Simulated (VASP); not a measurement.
# Gap, carriers and strain in TlBr, part 2 of 8

Aim: the gap of TlBr, the masses at its band edges and their response to strain. The start is a computed cell from the Materials Project.

VASP 6.6.1, plane waves and PAW; the level of theory is named at each step.

So far, least gap on mesh and path (eV): step 3 (bands on a dense mesh) 1.93.

## Step 4: Effective masses

Level of this step: LDA; plane waves and PAW (Tl_d, Br) (VASP).

Masses follow from the curvature at each edge; two step lengths test the parabola and the numerical noise.

Input file INCAR:

```
SYSTEM = TlBr
PREC = Accurate
ENCUT = 400
EDIFF = 1E-08
NELM = 100
ISMEAR = 0
SIGMA = 0.02
LREAL = .FALSE.
ALGO = Normal
GGA = CA
NBANDS = 16
LORBIT = 11
LWAVE = .FALSE.
LCHARG = .FALSE.
KPAR = 4
```

Input file POSCAR:

```
TlBr
1.0
    0.0000000000      3.3420420000      3.3420420000
    3.3420420000      0.0000000000      3.3420420000
    3.3420420000      3.3420420000      0.0000000000
Tl Br
1 1
Direct
    0.0000000000      0.0000000000      0.0000000000
    0.5000000000      0.5000000000      0.5000000000
```

Input file KPOINTS:

```
Automatic mesh
0
Gamma
8 8 8
0 0 0
```

Input file KPOINTS_OPT:

```
points round the band edges
26
Reciprocal
  0.5000000000   0.0000000000   0.0000000000 1
  0.5000000000   0.0000000000   0.0000000000 1
  0.5000000000  -0.0042552200  -0.0042552200 1
  0.5000000000   0.0042552200   0.0042552200 1
  0.4957447800   0.0000000000  -0.0042552200 1
  0.5042552200   0.0000000000   0.0042552200 1
  0.4957447800  -0.0042552200   0.0000000000 1
  0.5042552200   0.0042552200   0.0000000000 1
  0.5000000000  -0.0159570751  -0.0159570751 1
  0.5000000000   0.0159570751   0.0159570751 1
  0.4840429249   0.0000000000  -0.0159570751 1
  0.5159570751   0.0000000000   0.0159570751 1
  0.4840429249  -0.0159570751   0.0000000000 1
  0.5159570751   0.0159570751   0.0000000000 1
  0.5000000000  -0.0042552200  -0.0042552200 1
  0.5000000000   0.0042552200   0.0042552200 1
  0.4957447800   0.0000000000  -0.0042552200 1
  0.5042552200   0.0000000000   0.0042552200 1
  0.4957447800  -0.0042552200   0.0000000000 1
  0.5042552200   0.0042552200   0.0000000000 1
  0.5000000000  -0.0159570751  -0.0159570751 1
  0.5000000000   0.0159570751   0.0159570751 1
  0.4840429249   0.0000000000  -0.0159570751 1
  0.5159570751   0.0000000000   0.0159570751 1
  0.4840429249  -0.0159570751   0.0000000000 1
  0.5159570751   0.0159570751   0.0000000000 1
```

PAW data sets: Tl_d and Br (LDA family, release 64).

Launch:

```console
> mpirun -np 4 vasp_std
```

The program printed:

```text
[... set-up lines as in an earlier step ...]
 entering main loop
       N       E                     dE             d eps       ncg     rms          rms(c)
[... 11 cycles as in an earlier step ...]
DAV:  12    -0.645167723903E+01   -0.31051E-07   -0.10535E-06  1144   0.760E-03    0.355E-03
DAV:  13    -0.645167726726E+01   -0.28229E-07   -0.16942E-07  1168   0.233E-03    0.584E-04
DAV:  14    -0.645167727047E+01   -0.32082E-08   -0.66005E-09   944   0.441E-04
   1 F= -.64516773E+01 E0= -.64516773E+01  d E =-.543822E-12
 Start KPOINTS_OPT (optional k-point list driver)
k-point batch [1-26\26]
       N       E                     dE             ncg
DAV:   1    -0.710616855952E+03   -0.12946E+05      896
DAV:   2    -0.284999446406E+04   -0.21394E+04     1016
DAV:   3    -0.293327044209E+04   -0.83276E+02      944
DAV:   4    -0.293376128534E+04   -0.49084E+00     1208
DAV:   5    -0.293376594594E+04   -0.46606E-02      992
DAV:   6    -0.293376605571E+04   -0.10977E-03     1184
DAV:   7    -0.293376605900E+04   -0.32832E-05     1104
DAV:   8    -0.293376605910E+04   -0.10795E-06     1224
DAV:   9    -0.293376605911E+04   -0.32937E-08      880
```

Elapsed: 13 s, on 4 MPI ranks of AMD EPYC 7R43, shared host; peak memory 0.57 GiB; 50 s of CPU time.

OUTCAR, selected parts (step 4):

```text
The static configuration has the point symmetry O_h .

 Found     29 irreducible k-points:

   NELECT =      20.0000    total number of electrons

 E-fermi :   1.2089

 k-point     1 :       0.0000    0.0000    0.0000
  band No.  band energies     occupation
    ...
      6      -8.8519      2.00000
      7      -3.1760      2.00000
      8      -0.4774      2.00000
      9      -0.4774      2.00000
     10      -0.4774      2.00000
     11       7.1464      0.00000
     12       7.1464      0.00000
     13       7.1464      0.00000
     14       9.0863      0.00000
     15       9.0863      0.00000
    ...

 k-point     2 :       0.1250    0.0000    0.0000
  band No.  band energies     occupation
    ...
      6      -8.8502      2.00000
      7      -3.3496      2.00000
      8      -0.4564      2.00000
      9      -0.4564      2.00000
     10      -0.2451      2.00000
     11       6.0769      0.00000
     12       6.6861      0.00000
     13       6.6861      0.00000
     14       8.8579      0.00000
     15       9.3727      0.00000
    ...

  Total       -1.1047585     -1.1047585     -1.1047585      0.0000000      0.0000000     -0.0000000
  in kB      -23.7089443    -23.7089443    -23.7089443      0.0000000      0.0000000     -0.0000000
  external PRESSURE =     -23.7089443 kB  Pullay stress =       0.0000000 kB

 POSITION                                       TOTAL-FORCE (eV/Angst)
 -----------------------------------------------------------------------------------
      0.00000      0.00000      0.00000         0.000000      0.000000     -0.000000
      3.34204      3.34204      3.34204         0.000000      0.000000      0.000000
 -----------------------------------------------------------------------------------
    total drift:                                0.000000     -0.000000     -0.000000

  FREE ENERGIE OF THE ION-ELECTRON SYSTEM (eV)
  ---------------------------------------------------
  free  energy   TOTEN  =        -6.4516772705 eV

  energy  without entropy=       -6.4516772705  energy(sigma->0) =       -6.45167727

[... 9 parts as in an earlier step ...]

[... 5 further parts left out ...]
```

Numbers from this step:

```yaml
scf_cycles: 14
bands: 16
irreducible_k_points: 29
fermi_energy: 1.209 eV
pressure: -2.371 GPa
```

Central differences; holes have negative curvature. Effective masses along the Cartesian axes:

| edge | band from the gap | direction | step (Å⁻¹) | mass (electron masses) |
| --- | --- | --- | --- | --- |
| VBM | -1 | x | 0.008 | -0.3976 |
| VBM | -1 | y | 0.008 | -0.3976 |
| VBM | -1 | z | 0.008 | -0.3976 |
| VBM | -1 | x | 0.03 | -0.3984 |
| VBM | -1 | y | 0.03 | -0.3984 |
| VBM | -1 | z | 0.03 | -0.3984 |
| CBM | 1 | x | 0.008 | 0.3023 |
| CBM | 1 | y | 0.008 | 0.3023 |
| CBM | 1 | z | 0.008 | 0.3023 |
| CBM | 1 | x | 0.03 | 0.3053 |
| CBM | 1 | y | 0.03 | 0.3053 |
| CBM | 1 | z | 0.03 | 0.3053 |

The run ends at a pressure of -2.37 GPa.

## Step 5: Bands with spin-orbit coupling

This step: LDA, spin-orbit coupling; plane waves and PAW (Tl_d, Br) (VASP 6.6.1).

Spin-orbit coupling can split and shift the band edges, more so for heavy elements, so the bands are solved again with spinors.

Input file INCAR:

```
SYSTEM = TlBr
PREC = Accurate
ENCUT = 400
EDIFF = 1E-06
NELM = 100
ISMEAR = 0
SIGMA = 0.02
LREAL = .FALSE.
ALGO = Normal
GGA = CA
LNONCOLLINEAR = .TRUE.
MAGMOM = 0 0 0 0 0 0
NBANDS = 32
GGA_COMPAT = .FALSE.
LASPH = .TRUE.
LSORBIT = .TRUE.
LORBIT = 11
LWAVE = .FALSE.
LCHARG = .FALSE.
KPAR = 4
ISIF = 2
```

POSCAR is that of step 4.

KPOINTS is that of step 4.

Input file KPOINTS_OPT:

```
Line mode
16
Line-mode
Reciprocal
  0.00000000   0.00000000   0.00000000 GAMMA
  0.50000000   0.00000000   0.50000000 X

  0.50000000   0.00000000   0.50000000 X
  0.50000000   0.25000000   0.75000000 W

  0.50000000   0.25000000   0.75000000 W
  0.37500000   0.37500000   0.75000000 K

  0.37500000   0.37500000   0.75000000 K
  0.00000000   0.00000000   0.00000000 GAMMA

  0.00000000   0.00000000   0.00000000 GAMMA
  0.50000000   0.50000000   0.50000000 L

  0.50000000   0.50000000   0.50000000 L
  0.62500000   0.25000000   0.62500000 U

  0.62500000   0.25000000   0.62500000 U
  0.50000000   0.25000000   0.75000000 W

  0.50000000   0.25000000   0.75000000 W
  0.50000000   0.50000000   0.50000000 L

  0.50000000   0.50000000   0.50000000 L
  0.37500000   0.37500000   0.75000000 K

  0.62500000   0.25000000   0.62500000 U
  0.50000000   0.00000000   0.50000000 X
```

Launch:

```console
> mpirun -np 4 vasp_ncl
```

The program printed:

```text
[... set-up lines as in an earlier step ...]
 entering main loop
       N       E                     dE             d eps       ncg     rms          rms(c)
DAV:   1     0.928879449063E+02    0.92888E+02   -0.81273E+03  1936   0.869E+02
DAV:   2    -0.163439641621E+01   -0.94522E+02   -0.91253E+02  2232   0.211E+02
DAV:   3    -0.683493426265E+01   -0.52005E+01   -0.51715E+01  2240   0.420E+01
DAV:   4    -0.688256402257E+01   -0.47630E-01   -0.47623E-01  2168   0.467E+00
DAV:   5    -0.688314653320E+01   -0.58251E-03   -0.58250E-03  2248   0.527E-01    0.317E+00
DAV:   6    -0.669312172096E+01    0.19002E+00   -0.32069E-01  2024   0.287E+00    0.197E+00
DAV:   7    -0.667861090650E+01    0.14511E-01   -0.91024E-02  2152   0.130E+00    0.105E+00
DAV:   8    -0.667771856177E+01    0.89234E-03   -0.63456E-03  2184   0.439E-01    0.571E-01
DAV:   9    -0.667764604492E+01    0.72517E-04   -0.15107E-03  2120   0.273E-01    0.841E-02
DAV:  10    -0.667759268118E+01    0.53364E-04   -0.36149E-04  2088   0.109E-01    0.358E-02
DAV:  11    -0.667762199597E+01   -0.29315E-04   -0.53837E-05  2112   0.372E-02    0.725E-03
DAV:  12    -0.667762243568E+01   -0.43970E-06   -0.61840E-06  2160   0.120E-02
   1 F= -.66776224E+01 E0= -.66776224E+01  d E =-.119303E-21  mag=    -0.0000     0.0000     0.0000
 Start KPOINTS_OPT (optional k-point list driver)
k-point batch [1-29\160]
       N       E                     dE             ncg
DAV:   1    -0.751108109761E+03   -0.11182E+05     1912
DAV:   2    -0.349705974390E+04   -0.27460E+04     2272
DAV:   3    -0.363746241935E+04   -0.14040E+03     2288
DAV:   4    -0.363868961655E+04   -0.12272E+01     2200
DAV:   5    -0.363870627678E+04   -0.16660E-01     2336
DAV:   6    -0.363870670839E+04   -0.43161E-03     2240
DAV:   7    -0.363870672385E+04   -0.15467E-04     2296
DAV:   8    -0.363870672444E+04   -0.59064E-06     1696
[...]
k-point batch [146-160\160]
       N       E                     dE             ncg
DAV:   1     0.623580176756E+04   -0.82262E+04      992
DAV:   2     0.486410961363E+04   -0.13717E+04     1200
DAV:   3     0.479587946746E+04   -0.68230E+02     1192
DAV:   4     0.479535213150E+04   -0.52734E+00     1160
DAV:   5     0.479534452871E+04   -0.76028E-02     1192
DAV:   6     0.479534430542E+04   -0.22330E-03     1176
DAV:   7     0.479534429699E+04   -0.84228E-05     1184
DAV:   8     0.479534429667E+04   -0.32720E-06      880
```

Run time: 2.1 min. Hardware: 4 MPI ranks; peak memory 1.2 GiB.

Parts of OUTCAR (step 5):

```text
   k-points           NKPTS =     29   k-points in BZ     NKDIM =     29   number of bands    NBANDS=     32

   NELECT =      20.0000    total number of electrons

 E-fermi :   1.2568

 k-point     1 :       0.0000    0.0000    0.0000
  band No.  band energies     occupation
    ...
     16      -0.8640      1.00000
     17      -0.3302      1.00000
     18      -0.3302      1.00000
     19      -0.3302      1.00000
     20      -0.3302      1.00000
     21       5.8437      0.00000
     22       5.8437      0.00000
     23       7.7107      0.00000
     24       7.7107      0.00000
     25       7.7107      0.00000
    ...

  Total       -1.1638059     -1.1638059     -1.1638059     -0.0000000     -0.0000000      0.0000000
  in kB      -24.9761454    -24.9761454    -24.9761454     -0.0000000     -0.0000000      0.0000000
  external PRESSURE =     -24.9761454 kB  Pullay stress =       0.0000000 kB

 POSITION                                       TOTAL-FORCE (eV/Angst)
 -----------------------------------------------------------------------------------
      0.00000      0.00000      0.00000         0.000000     -0.000000      0.000000
      3.34204      3.34204      3.34204        -0.000000      0.000000     -0.000000
 -----------------------------------------------------------------------------------
    total drift:                               -0.000000     -0.000000     -0.000000

  FREE ENERGIE OF THE ION-ELECTRON SYSTEM (eV)
  ---------------------------------------------------
  free  energy   TOTEN  =        -6.6776224357 eV

  energy  without entropy=       -6.6776224357  energy(sigma->0) =       -6.67762244

 Spin-Orbit-Coupling matrix elements
 Ion:    1  E_soc:     -0.3944367
 Ion:    2  E_soc:     -0.0652100

 magnetization (x)
# of ion       s       p       d       tot
------------------------------------------
    1       -0.000   0.000  -0.000  -0.000
    2        0.000   0.000   0.000   0.000
--------------------------------------------------
tot         -0.000   0.000   0.000  -0.000

 magnetization (y)
# of ion       s       p       d       tot
------------------------------------------
    1        0.000  -0.000   0.000   0.000
    2        0.000   0.000   0.000   0.000
--------------------------------------------------
tot          0.000   0.000   0.000   0.000

 magnetization (z)
# of ion       s       p       d       tot
------------------------------------------
    1       -0.000   0.000   0.000  -0.000
    2        0.000   0.000   0.000   0.000
--------------------------------------------------
tot         -0.000   0.000   0.000  -0.000

[... 7 parts as in an earlier step ...]

[... 9 further parts left out ...]
```

LASPH is switched on together with spin-orbit coupling, so the change from the scalar run holds both. VASP adds spin-orbit coupling inside the spheres on scalar-relativistic partial waves, which describe the 6p1/2 states imperfectly, so such gaps can be off by a tenth of an eV or more.

Numbers from this step:

| Item | Value |
| --- | --- |
| SCF cycles | 12 |
| bands | 32 |
| free energy (TOTEN) | -6.678 eV |
| Fermi energy | 1.257 eV |
| pressure | -2.498 GPa |
| least gap on mesh and path | 1.746 eV |
| least direct gap on mesh and path | 1.746 eV |

The spin moment in the PAW sphere vanishes on all atoms.

On-site spin-orbit energy by atom:

| atom | on-site spin-orbit energy (eV) |
| --- | --- |
| Tl1 | -0.394 |
| Br2 | -0.065 |

The electronic bands at the labelled points (eV, zero at the valence-band top; v1 is the highest filled band, c1 the lowest empty one):

| point | v4 | v3 | v2 | v1 | c1 | c2 | c3 | c4 |
| --- | --- | --- | --- | --- | --- | --- | --- | --- |
| Γ | -1.46 | -1.46 | -1.46 | -1.46 | 4.72 | 4.72 | 6.58 | 6.58 |
| 0.47 of the way | -1.70 | -1.70 | -0.95 | -0.95 | 3.23 | 3.23 | 5.15 | 5.15 |
| X | -2.36 | -2.36 | -2.01 | -2.01 | 4.65 | 4.65 | 5.48 | 5.48 |
| 0.53 of the way | -2.36 | -2.36 | -1.43 | -1.43 | 4.11 | 4.11 | 5.05 | 5.05 |
| W | -2.58 | -2.58 | -0.84 | -0.84 | 3.43 | 3.43 | 4.82 | 4.82 |
| 0.47 of the way | -2.34 | -2.34 | -1.02 | -1.02 | 3.54 | 3.54 | 4.78 | 4.78 |
| K | -1.96 | -1.96 | -1.35 | -1.35 | 3.67 | 3.67 | 4.76 | 4.76 |
| 0.47 of the way | -1.42 | -1.42 | -0.49 | -0.49 | 2.65 | 2.65 | 4.21 | 4.21 |
| Γ | -1.46 | -1.46 | -1.46 | -1.46 | 4.72 | 4.72 | 6.58 | 6.58 |
| 0.47 of the way | -1.40 | -1.40 | -0.89 | -0.89 | 3.31 | 3.31 | 4.62 | 4.62 |
| L | -1.32 | -1.32 | 0.00 | 0.00 | 1.75 | 1.75 | 3.59 | 3.59 |
| 0.47 of the way | -1.60 | -1.60 | -0.55 | -0.55 | 2.46 | 2.46 | 4.03 | 4.03 |
| U | -1.96 | -1.96 | -1.35 | -1.35 | 3.67 | 3.67 | 4.76 | 4.76 |
| 0.47 of the way | -2.28 | -2.28 | -1.07 | -1.07 | 3.56 | 3.56 | 4.78 | 4.78 |
| W | -2.58 | -2.58 | -0.84 | -0.84 | 3.43 | 3.43 | 4.82 | 4.82 |
| 0.47 of the way | -1.90 | -1.90 | -0.67 | -0.67 | 2.76 | 2.76 | 4.28 | 4.28 |
| L | -1.32 | -1.32 | 0.00 | 0.00 | 1.75 | 1.75 | 3.59 | 3.59 |
| 0.47 of the way | -1.60 | -1.60 | -0.55 | -0.55 | 2.46 | 2.46 | 4.03 | 4.03 |
| K | -1.96 | -1.96 | -1.35 | -1.35 | 3.67 | 3.67 | 4.76 | 4.76 |
| jump to U | -1.96 | -1.96 | -1.35 | -1.35 | 3.67 | 3.67 | 4.76 | 4.76 |
| 0.53 of the way | -2.23 | -2.23 | -1.85 | -1.85 | 4.43 | 4.43 | 5.13 | 5.13 |
| X | -2.36 | -2.36 | -2.01 | -2.01 | 4.65 | 4.65 | 5.48 | 5.48 |

Of the projections kept (Tl, Br), the largest for each band there; the rest of the weight can lie on other orbitals:

| point | v4 | v3 | v2 | v1 | c1 | c2 | c3 | c4 |
| --- | --- | --- | --- | --- | --- | --- | --- | --- |
| Γ | Br 0.97 | Br 0.97 | Br 0.97 | Br 0.97 | Tl 0.89 | Tl 0.89 | Tl 0.90 | Tl 0.90 |
| X | Br 0.92 | Br 0.92 | Br 0.94 | Br 0.94 | Tl 0.51 | Tl 0.51 | Tl 0.56 | Tl 0.56 |
| W | Br 0.88 | Br 0.88 | Br 0.78 | Br 0.78 | Tl 0.80 | Tl 0.80 | Br 0.52 | Br 0.52 |
| K | Br 0.91 | Br 0.91 | Br 0.71 | Br 0.71 | Tl 0.62 | Tl 0.62 | Tl 0.51 | Tl 0.51 |
| Γ | Br 0.97 | Br 0.97 | Br 0.97 | Br 0.97 | Tl 0.89 | Tl 0.89 | Tl 0.90 | Tl 0.90 |
| L | Br 0.97 | Br 0.97 | Br 0.63 | Br 0.63 | Tl 0.82 | Tl 0.82 | Tl 0.91 | Tl 0.91 |

(Continued in part 3 of 8.)

[Lines on the potential files, build, host, timing and source positions are cut from VASP's logs without a mark.]

[Logs are printed without paths, hosts, clocks, repeated set-up lines and the standing remarks that a program may print on its own settings, such as how far it seeks lower states.]

[Hosts, paths, dates, database ids (printed as entryN), source tags and the programs' standing remarks are cut or masked in the printed files.]

[In band tables of VASP the shares of atoms and orbitals are scaled to a sum of 1 inside the atoms' spheres.]
